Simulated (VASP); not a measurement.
# Dynamics of BrF3 at finite temperature, part 4 of 4

Wanted: temperature and structure of BrF3 along a short trajectory. The start is a cell from a database of measured crystal structures.

VASP 6.6.1; PBEsol; plane waves and PAW (Br, F).

So far. Step 3 (Going on with the relaxation): The run ended after 38 ionic steps, 0.010 eV below its first step, once forces and stress met EDIFFG = -0.02.

### Step 4. Molecular dynamics (continued)

Parts of OUTCAR (step 4):

```text
 Found      1 irreducible k-points:

   k-points           NKPTS =      1   k-points in BZ     NKDIM =      1   number of bands    NBANDS=    134

   dimension x,y,z NGX =    48 NGY =   48 NGZ =   40
   dimension x,y,z NGXF=    96 NGYF=   96 NGZF=   80

   ENCUT  =  340.0 eV  24.99 Ry    5.00 a.u.  14.84 14.84 12.38*2*pi/ulx,y,z

   NELECT =     224.0000    total number of electrons

 E-fermi :  -0.3017

 k-point     1 :       0.0000    0.0000    0.0000
  band No.  band energies     occupation
    ...
    108      -1.5463      2.00000
    109      -1.4822      2.00000
    110      -1.4649      2.00000
    111      -1.3811      2.00000
    112      -0.9367      2.00000
    113       1.3128      0.00000
    114       1.3844      0.00000
    115       1.5295      0.00000
    116       1.6772      0.00000
    117       1.6935      0.00000
    ...

  Total      -96.2663709    -90.5048630    -86.5452128     -0.4038941      0.2369732      0.0418336
  in kB     -293.4489304   -275.8861169   -263.8159089     -1.2311911      0.7223657      0.1275214
  external PRESSURE =    -277.7169854 kB  Pullay stress =       0.0000000 kB

  energy-cutoff  :      340.00
  volume of cell :      525.60
      direct lattice vectors                 reciprocal lattice vectors
     0.000000000  7.780723412  6.075406605     0.089937886  0.064261377  0.082299018
     0.000000000 -7.780723412  6.075406605     0.089937886 -0.064261377  0.082299018
     5.559392403  0.000000000 -6.075406605     0.179875772  0.000000000  0.000000000

 POSITION                                       TOTAL-FORCE (eV/Angst)
 -----------------------------------------------------------------------------------
      2.78054     -1.22005      2.56848        -0.475736     -0.238342      0.672566
      2.69706      6.76812      2.66040        -0.117892     -0.287055     -0.237610
      0.08207      2.57703      8.75303         0.290608     -0.283926      0.362831
      5.44603      2.67458     -3.33881         0.200874      0.639044      1.871940
      2.76360      1.19481      5.52403         0.011795     -0.133113      0.004627
      2.66143      1.31809     -0.33176        -0.592079     -0.293228      0.586088
      0.12276     -2.80177      5.71947         0.077808      0.055073      0.095974
      0.17127      5.11345      5.77279        -0.653464     -0.221892     -0.271056
      2.89180     -1.79849      0.91626         0.214061     -0.584141     -0.662309
      2.89033     -1.79291      7.14209         0.211151     -0.076193     -0.076725
      5.49358      1.74087      1.12391        -0.088961      0.186450     -0.181912
      5.30692     -5.84493      1.21025        -0.074339     -0.621717     -1.920515
      2.83279      1.86362      3.85801         0.033390     -0.031656      0.123298
      2.78991     -5.73058      4.16119         0.244309      0.627898     -0.748727
      0.09706     -2.25254      4.01685         0.042197      0.443009      0.343990
      5.49115     -1.99023      4.14018         0.079642      0.180257      0.107649
      2.36026      0.51167      1.54486         0.105876      0.332998      0.297277
      2.62274      0.73985      7.57165        -0.006884      0.007753      0.080129
      0.35907      4.33177      7.73438         0.020529     -0.108973      0.058259
      0.01811     -3.24383      7.86510         0.046658     -0.514962     -0.261677
      2.59267     -0.68189      4.60941         0.024449      0.156392      0.047194
      2.24431     -0.39693     -1.49695         0.330679      0.065906      0.341831
      0.25317     -4.59023      4.77289        -0.122743     -0.262843     -0.008221
      0.09335      3.32225      4.81139         0.133807     -0.135730     -0.068168
      2.89461     -2.91951      3.16160         0.211539      0.365994     -0.072921
      2.87819      5.13916      3.38832        -0.130169      0.124512      0.093773
      0.00139      0.94361      9.52089        -0.161452      0.296196     -0.023849
      5.30981      0.99817     -2.63291         0.134540      0.426524      0.047385
      2.77103      2.91989      0.50841         0.202711     -0.308914     -0.214947
      2.97281      2.85313      6.15851        -0.164862      0.134336     -0.036028
      0.09818      6.73606      6.53708         0.102770      0.151571     -0.033302
      0.13482     -1.12212      6.37597        -0.149752     -0.087385     -0.302517
 -----------------------------------------------------------------------------------
    total drift:                               -0.018936      0.003843      0.014329

  FREE ENERGIE OF THE ION-ELECTRON SYSTEM (eV)
  ---------------------------------------------------
  free  energy   TOTEN  =       -92.1373617050 eV

  energy  without entropy=      -92.1373617049  energy(sigma->0) =      -92.13736170

[... 3 further parts left out ...]
```

Rows from the run:

```
time (fs)  T (K)  potential (meV/atom)
      1.0    100                   0.0
     18.0     63                   4.8
     34.0     53                   7.1
     51.0     68                   6.7
     67.0     78                   6.8
     84.0     85                   7.2
    101.0     69                  10.6
    117.0    101                   8.5
    134.0     91                  11.3
    150.0     84                  13.6
    167.0     88                  14.7
    184.0    100                  15.0
    200.0    116                  14.2
    217.0    115                  15.1
    233.0    137                  11.9
    250.0     91                  15.9
```

Mean square displacement at the end: Br 0.030 Å², F 0.083 Å².

Positions (Å) and forces (eV/Å) at 250.0 fs:

```xyz
32
Lattice="0.000 7.781 6.075 0.000 -7.781 6.075 5.559 0.000 -6.075" Properties=species:S:1:pos:R:3:forces:R:3 pbc="T T T"
Br    2.781   -1.220    2.568   -0.476   -0.238    0.673
Br    2.697    6.768    2.660   -0.118   -0.287   -0.238
Br    0.082    2.577    8.753    0.291   -0.284    0.363
Br    5.446    2.675   -3.339    0.201    0.639    1.872
Br    2.764    1.195    5.524    0.012   -0.133    0.005
Br    2.661    1.318   -0.332   -0.592   -0.293    0.586
Br    0.123   -2.802    5.719    0.078    0.055    0.096
Br    0.171    5.113    5.773   -0.653   -0.222   -0.271
F     2.892   -1.798    0.916    0.214   -0.584   -0.662
F     2.890   -1.793    7.142    0.211   -0.076   -0.077
F     5.494    1.741    1.124   -0.089    0.186   -0.182
F     5.307   -5.845    1.210   -0.074   -0.622   -1.921
F     2.833    1.864    3.858    0.033   -0.032    0.123
F     2.790   -5.731    4.161    0.244    0.628   -0.749
F     0.097   -2.253    4.017    0.042    0.443    0.344
F     5.491   -1.990    4.140    0.080    0.180    0.108
F     2.360    0.512    1.545    0.106    0.333    0.297
F     2.623    0.740    7.572   -0.007    0.008    0.080
F     0.359    4.332    7.734    0.021   -0.109    0.058
F     0.018   -3.244    7.865    0.047   -0.515   -0.262
F     2.593   -0.682    4.609    0.024    0.156    0.047
F     2.244   -0.397   -1.497    0.331    0.066    0.342
F     0.253   -4.590    4.773   -0.123   -0.263   -0.008
F     0.093    3.322    4.811    0.134   -0.136   -0.068
F     2.895   -2.920    3.162    0.212    0.366   -0.073
F     2.878    5.139    3.388   -0.130    0.125    0.094
F     0.001    0.944    9.521   -0.161    0.296   -0.024
F     5.310    0.998   -2.633    0.135    0.427    0.047
F     2.771    2.920    0.508    0.203   -0.309   -0.215
F     2.973    2.853    6.159   -0.165    0.134   -0.036
F     0.098    6.736    6.537    0.103    0.152   -0.033
F     0.135   -1.122    6.376   -0.150   -0.087   -0.303
```

Numbers from this step:

```
electronic cycles                          : 1017
electrons                                  : 224
mean temperature over the second half      : 103.3 K
mean potential energy over the second half : -2.881 eV/atom
```

Second half of the stage. Table of pair distribution g(r) by r; read off at these points:

```
r (Å)    F-F   F-Br  Br-Br
 0.04      0      0      0
 0.30      0      0      0
 0.64      0      0      0
 0.90      0      0      0
 1.16      0      0      0
 1.41      0      0      0
 1.76      0   9.31      0
 2.01      0   2.31      0
 2.27      0  0.123      0
 2.53   2.01      0      0
 2.61   1.88      0      0
 2.87   1.58      0      0
 3.04   1.85   0.66      0
 3.13   1.59  0.819      0
 3.39   1.16   1.66      0
 3.73  0.571   1.04  0.446
 3.90   1.51  0.574   4.64
 3.99  0.617  0.475   0.24
 4.24  0.635  0.375   1.06
 4.59   1.20   1.55   2.27
 4.76   1.75  0.965   2.17
 4.84   1.51   1.07   3.31
 5.10  0.914  0.137  0.678
 5.27  0.997  0.746      0
 5.36  0.692  0.866  0.432
 5.70  0.903   1.30  0.499
 5.96  0.877   1.72  0.913
```

Beyond half the shortest lattice vector, 4.1 Å, g(r) counts periodic images.

From every step, with the plain mean of all displacements taken off; figures from the saved frames alone differ a little. The mean square displacement by time:

```
time (fs)  Br (Å²)   F (Å²)
        5   1.0e-4   3.0e-4
       10   4.0e-4    0.001
       15   9.0e-4   0.0021
       20   0.0014  0.00325
       25   0.0019   0.0046
       30   0.0024    0.006
       35   0.0029   0.0075
       40   0.0035   0.0089
       45    0.004   0.0101
       50  0.00457   0.0113
       55   0.0051   0.0126
       60   0.0057   0.0141
       65   0.0062   0.0161
       70  0.00675   0.0183
       75  0.00737   0.0204
       80   0.0081   0.0226
       85  0.00915   0.0248
       90   0.0104   0.0268
       95   0.0117   0.0288
      100   0.0130   0.0306
      105   0.0142   0.0326
      110   0.0151   0.0349
      115   0.0158   0.0376
      120   0.0165   0.0407
      125   0.0172   0.0438
      130   0.0183   0.0467
      135   0.0196   0.0493
      140   0.0212   0.0513
      145   0.0232    0.053
      150   0.0252   0.0543
      155   0.0271   0.0555
      160   0.0288   0.0567
      165   0.0301   0.0579
      170   0.0311   0.0592
      175   0.0319   0.0605
      180   0.0326   0.0618
      185   0.0333   0.0630
      190   0.0338   0.0641
      195   0.0343   0.0649
      200   0.0345   0.0658
      205   0.0345    0.067
      210   0.0342   0.0685
      215   0.0336   0.0704
      220   0.0327   0.0725
      225   0.0318   0.0747
      230   0.0308   0.0771
      235   0.0302   0.0794
      240   0.0298   0.0813
      245   0.0299   0.0824
```

### Step 5. What came out

* stage 1 (nhc, 100 to 100 K): mean temperature over the second half 103 K

What this shows: Over the second half of the last stage the temperature averages 103 K, against a target of 100 K at its end. The stage lasts 249 fs, and over its second half the mean square displacements average 0.029 Å² for Br and 0.064 Å² for F. In the last stage some displacements still grow at the end, so the places and amplitudes are not settled. The run is short and the cell small, so averages carry sampling noise and a crystal can overheat past its melting point. Pair distances beyond half the cell's width count periodic images.

Run times and hardware (VASP, PBEsol, BrF3), all on 4 MPI ranks of Intel Xeon 6975P-C (Granite Rapids), shared host:

| run | atoms | k-mesh | cutoff | wall time |
| --- | --- | --- | --- | --- |
| cell relaxation (not converged) | 8 | 5×5×3 | 520 eV | 5.2 min |
| cell relaxation | 8 | 5×5×3 | 520 eV | 3.4 min |
| dynamics of 250 steps | 32 | 1×1×1 | 340 eV | 6.7 min |

[Lines on the potential files, build, host, timing and source positions are cut from VASP's logs without a mark.]

[Logs are printed without paths, hosts, clocks, repeated set-up lines and the standing remarks that a program may print on its own settings, such as how far it seeks lower states.]

[Hosts, paths, dates, database ids (printed as entryN), source tags and the programs' standing remarks are cut or masked in the printed files.]

[Runs that stopped without an error message from VASP are left out.]
